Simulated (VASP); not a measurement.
# SrHfN2 (P4/nmm) in VASP: notebook

The runs below take SrHfN2 through single point, with r2SCAN+D4.

Program: VASP 6.6.1. These are calculated values, not measurements. Logs are shortened: lines on timing, memory, paths and dates and some standing lists are left out, and cuts for length are marked.

### 1 Starting point

Symmetry: P4/nmm, No. 129, tetragonal system. Conventional cell: a = 4.021 Å, b = 4.021 Å, c = 8.221 Å, α = 90.00°, β = 90.00°, γ = 90.00°. Sr (site symmetry 4mm) has 5 N at 2.54 to 2.85 Å as nearest neighbours. Hf (site symmetry 4mm) is surrounded by 5 N at 1.99 to 2.15 Å. N (site symmetry -4m2) is surrounded by 4 Hf at 2.15 Å. N (site symmetry 4mm) has 1 Hf at 1.99 Å as nearest neighbours.

The cell comes from a database or a generator and needn't be the stable form of this composition.

### 2 Single point, r2SCAN+D4

POSCAR

```
SrHfN2
1.0
    4.0212110000      0.0000000000      0.0000000000
    0.0000000000      4.0212110000      0.0000000000
    0.0000000000      0.0000000000      8.2213900000
Sr Hf N
2 2 4
Direct
    0.0000000000      0.5000000000      0.1430080000
    0.5000000000      0.0000000000      0.8569920000
    0.0000000000      0.5000000000      0.5923770000
    0.5000000000      0.0000000000      0.4076230000
    0.0000000000      0.0000000000      0.5000000000
    0.5000000000      0.5000000000      0.5000000000
    0.0000000000      0.5000000000      0.8342790000
    0.5000000000      0.0000000000      0.1657210000
```

INCAR.step1

```
PREC     = Accurate       # precision mode
ENCUT    = 520            # plane-wave cutoff, eV
ISMEAR   = 0              # smearing method
SIGMA    = 0.01           # smearing width, eV
LREAL    = False          # projectors in reciprocal space
LASPH    = True           # aspherical terms in the spheres
NELM     = 100            # most SCF steps
NBANDS   = 40             # bands
GGA      = PE             # functional
ALGO     = Normal         # electronic algorithm
EDIFF    = 1E-4           # SCF threshold, eV
LWAVE    = True           # write WAVECAR
LCHARG   = False          # write CHGCAR
```

INCAR.step2

```
PREC     = Accurate       # precision mode
ENCUT    = 520            # plane-wave cutoff, eV
EDIFF    = 1E-7           # SCF threshold, eV
ISMEAR   = 0              # smearing method
SIGMA    = 0.01           # smearing width, eV
LREAL    = False          # projectors in reciprocal space
LASPH    = True           # aspherical terms in the spheres
NELM     = 100            # most SCF steps
ALGO     = Normal         # electronic algorithm
ISIF     = 2              # what is computed and relaxed
LWAVE    = False          # write WAVECAR
LCHARG   = False          # write CHGCAR
METAGGA  = R2SCAN         # meta-GGA
LMIXTAU  = True         
IVDW     = 13             # dispersion correction
VDW_S6   = 1.0          
VDW_S8   = 0.6018749    
VDW_A1   = 0.51559235   
VDW_A2   = 5.77342911   
NBANDS   = 40             # bands
ISTART   = 1
```

KPOINTS

```
regular mesh
0
Gamma
  3 3 2
```

Potentials or basis: VASP PAW PBE potentials, release 64 (Sr_sv, Hf_pv, N).

Command:

```bash
$ cat potpaw_PBE.64/Sr_sv/POTCAR potpaw_PBE.64/Hf_pv/POTCAR potpaw_PBE.64/N/POTCAR > POTCAR
$ cp INCAR.step1 INCAR
$ mpirun -np 1 vasp_std > vasp.out
$ cp INCAR.step2 INCAR
$ mpirun -np 1 vasp_std > vasp.out
```

OUTCAR:

```text
PREC = Accurate
   ENCUT = 520
   EDIFF = 1E-7
   ISMEAR = 0
   LREAL = False
   LASPH = True
   NELM = 100
   ISIF = 2
   METAGGA = R2SCAN
   IVDW = 13
   ISTART = 1

 ion  position               nearest neighbor table
   1  0.000  0.500  0.143-   7 2.54   8 2.85   8 2.85   8 2.85   8 2.85   4 3.58   4 3.58   4 3.58
                             4 3.58   2 3.69   2 3.69   2 3.69   2 3.69   3 3.69
   2  0.500  0.000  0.857-   8 2.54   7 2.85   7 2.85   7 2.85   7 2.85   3 3.58   3 3.58   3 3.58
                             3 3.58   1 3.69   1 3.69   1 3.69   1 3.69   4 3.69
   3  0.000  0.500  0.592-   7 1.99   6 2.15   5 2.15   5 2.15   6 2.15   4 3.22   4 3.22   4 3.22
                             4 3.22   2 3.58   2 3.58   2 3.58   2 3.58   1 3.69
   4  0.500  0.000  0.408-   8 1.99   6 2.15   5 2.15   6 2.15   5 2.15   3 3.22   3 3.22   3 3.22
                             3 3.22   1 3.58   1 3.58   1 3.58   1 3.58   2 3.69
   5  0.000  0.000  0.500-   3 2.15   4 2.15   3 2.15   4 2.15
   6  0.500  0.500  0.500-   3 2.15   4 2.15   4 2.15   3 2.15
   7  0.000  0.500  0.834-   3 1.99   1 2.54   2 2.85   2 2.85   2 2.85   2 2.85
   8  0.500  0.000  0.166-   4 1.99   2 2.54   1 2.85   1 2.85   1 2.85   1 2.85

  LATTYP: Found a simple tetragonal cell.
 ALAT       =     4.0212110000
 C/A-ratio  =     2.0445059958

  Lattice vectors:

 A1 = (   4.0212110000,   0.0000000000,   0.0000000000)
 A2 = (   0.0000000000,   4.0212110000,   0.0000000000)
 A3 = (   0.0000000000,   0.0000000000,   8.2213900000)

Analysis of symmetry for initial positions (statically):
=====================================================================
 Subroutine PRICEL returns:
 Original cell was already a primitive cell.

 Routine SETGRP: Setting up the symmetry group for a
 simple tetragonal supercell.

 Subroutine GETGRP returns: Found 16 space group operations
 (whereof  8 operations were pure point group operations)
 out of a pool of 16 trial point group operations.

The static configuration has the point symmetry D_2d.
 The point group associated with its full space group is D_4h.

Analysis of symmetry for dynamics (positions and initial velocities):
=====================================================================
 Subroutine PRICEL returns:
 Original cell was already a primitive cell.

 Routine SETGRP: Setting up the symmetry group for a
 simple tetragonal supercell.

 Subroutine GETGRP returns: Found 16 space group operations
 (whereof  8 operations were pure point group operations)
 out of a pool of 16 trial point group operations.

The dynamic configuration has the point symmetry D_2d.
[... 103 lines left out ...]
   PSTRESS=    0.0 pullay stress
   NELECT =      60.0000    total number of electrons
   NUPDOWN=      -1.0000    fix difference up-down
   EMIN   =  10.00;   EMAX   =-10.00  energy-range for DOS
   EFERMI =   0.00;   METHOD = LEGACY
   ISMEAR =     0;   SIGMA  =   0.01  broadening in eV -4-tet -1-fermi 0-gaus
   EFERMI_NEDOS =   21; number of points for ismear=-14 and -15
   IALGO  =     38    algorithm
   IMIX   =      4    mixing-type and parameters
     AMIX     =   0.40;   BMIX     =  1.00
     AMIX_MAG =   1.60;   BMIX_MAG =  1.00
  volume/ion in A,a.u.               =      16.62       112.14
  Fermi-wavevector in a.u.,A,eV,Ry     =   1.255757  2.373037 21.455374  1.576926
  Thomas-Fermi vector in A             =   2.389498
   LORBIT       =      0    0 simple, 1 ext, 2 COOP (PROOUT), +10 PAW based schemes
   METAGGA = R2SCAN    functional components
   LHFCALC =     F    Hartree Fock is set to
   AEXX    =    0.0000 exact exchange contribution
   IVDW    =    13    specifies the selected vdW correction
   LEPSILON=     F    determine dielectric tensor
   LRPA    =     F    only Hartree local field effects (RPA)
 non-spin polarized calculation
 Gauss-broadening in eV      SIGMA  =   0.01
  energy-cutoff  :      520.00
  volume of cell :      132.94
 maximum number of plane-waves:      3606
 NGX is ok and might be reduce to    30
   NGX = 15   NGY = 15   NGZ = 31

 number of electron      59.9999998 magnetization

 Free energy of the ion-electron system (eV)
  ---------------------------------------------------
  ext. energy  EPLUGINS =         0.00000000
  ---------------------------------------------------
  free energy    TOTEN  =      -170.40507853 eV

  energy without entropy =     -170.40507853  energy(sigma->0) =     -170.40507853

 E-fermi :   3.1807     XC(G=0): -10.9291

 val. band max:        3.1134943223   @ k =   0.0000   0.0000   0.0000
 cond. band min:       5.0670633127   @ k =   0.0000   0.0000   0.0000
 fundamental gap:      1.9535689905
 Fermi energy:         3.1806598405

 k-point     1 :       0.0000    0.0000    0.0000
  band No.  band energies     occupation
      1     -32.1587      2.00000
      2     -32.0935      2.00000
      3     -27.4167      2.00000
      4     -27.4167      2.00000
      5     -27.3552      2.00000
      6     -27.1800      2.00000
[... 247 lines left out ...]
     39       9.7016      0.00000
     40       9.8163      0.00000

------------------------ aborting loop because EDIFF is reached ----------------------------------------

  DFT-D4 for vdW energy calculation

  Edisp (eV):   -0.60833

  FORCE on cell =-STRESS in cart. coord.  units (eV):
  Direction    XX          YY          ZZ          XY          YZ          ZX
  --------------------------------------------------------------------------------------
  -------------------------------------------------------------------------------------
  Total      -0.41735    -0.41735    -0.71670     0.00000    -0.00000     0.00000
  in kB      -5.02981    -5.02981    -8.63757     0.00000    -0.00000     0.00000
  external pressure =       -6.23 kB  Pullay stress =        0.00 kB

 VOLUME and BASIS-vectors are now :
 -----------------------------------------------------------------------------
  energy-cutoff  :      520.00
  volume of cell :      132.94
      direct lattice vectors                 reciprocal lattice vectors
     4.021211000  0.000000000  0.000000000     0.248681305  0.000000000  0.000000000
     0.000000000  4.021211000  0.000000000     0.000000000  0.248681305  0.000000000
     0.000000000  0.000000000  8.221390000     0.000000000  0.000000000  0.121633933

 POSITION                                       TOTAL-FORCE (eV/Angst)
 -----------------------------------------------------------------------------------
      0.00000      2.01061      1.17572         0.000000      0.000000     -0.020703
      2.01061      0.00000      7.04567         0.000000      0.000000      0.020703
      0.00000      2.01061      4.87016         0.000000      0.000000      0.006552
      2.01061      0.00000      3.35123        -0.000000      0.000000     -0.006552
      0.00000      0.00000      4.11069        -0.000000      0.000000      0.000000
      2.01061      2.01061      4.11069        -0.000000     -0.000000      0.000000
      0.00000      2.01061      6.85893        -0.000000     -0.000000     -0.041497
      2.01061      0.00000      1.36246        -0.000000      0.000000      0.041497
 -----------------------------------------------------------------------------------
    total drift:                                0.000000     -0.000000      0.000000

  FREE ENERGIE OF THE ION-ELECTRON SYSTEM (eV)
  ---------------------------------------------------
  free  energy   TOTEN  =      -171.0134129025 eV

  energy  without entropy=     -171.0134129025  energy(sigma->0) =     -171.01341290
```

OUTCAR.step1:

```text
PREC = Accurate
   ENCUT = 520
   ISMEAR = 0
   LREAL = False
   LASPH = True
[... 489 lines left out ...]
      0.00000      0.00000      4.11069        -0.000000     -0.000000      0.000000
      2.01061      2.01061      4.11069        -0.000000      0.000000      0.000000
      0.00000      2.01061      6.85893        -0.000000     -0.000000      0.247926
      2.01061      0.00000      1.36246        -0.000000     -0.000000     -0.247926
 -----------------------------------------------------------------------------------
    total drift:                                0.000000     -0.000000      0.000000

  FREE ENERGIE OF THE ION-ELECTRON SYSTEM (eV)
  ---------------------------------------------------
  free  energy   TOTEN  =       -67.6773342443 eV

  energy  without entropy=      -67.6773342443  energy(sigma->0) =      -67.67733424
```

Wall time 76 s (1 thread of Intel Xeon 6975P-C (Granite Rapids), shared host); peak memory 0.26 GiB.

What came out:

```
Free energy                : -171.0134 eV
Pressure                   : -0.6 GPa
Largest force              : 0.041 eV/Å
Band gap on the k mesh     : 1.95 eV, direct
Dispersion energy per atom : -0.076 eV
```

Forces in eV/Å, atoms in the order of the input:
```
Sr   0.000  0.000 -0.021
Sr   0.000  0.000  0.021
Hf   0.000  0.000  0.007
Hf   0.000  0.000 -0.007
N    0.000  0.000  0.000
N    0.000  0.000  0.000
N    0.000  0.000 -0.041
N    0.000  0.000  0.041
```

Stress tensor (GPa, compression positive):
```
-0.50  0.00  0.00
 0.00 -0.50  0.00
 0.00  0.00 -0.86
```

Caveat: the k mesh is coarse (spacing up to 0.52 Å⁻¹), so the values aren't converged; the PAW data sets were made with another functional, which shifts forces and pressure a little; spin-orbit coupling is left out, which moves the levels of the heavy elements; an odd mesh through Γ misses points on the zone boundary, where band edges often lie. r2SCAN opens gaps a little over a GGA but as a rule still falls short of measured ones.

(Continued in part 2 of 2.)
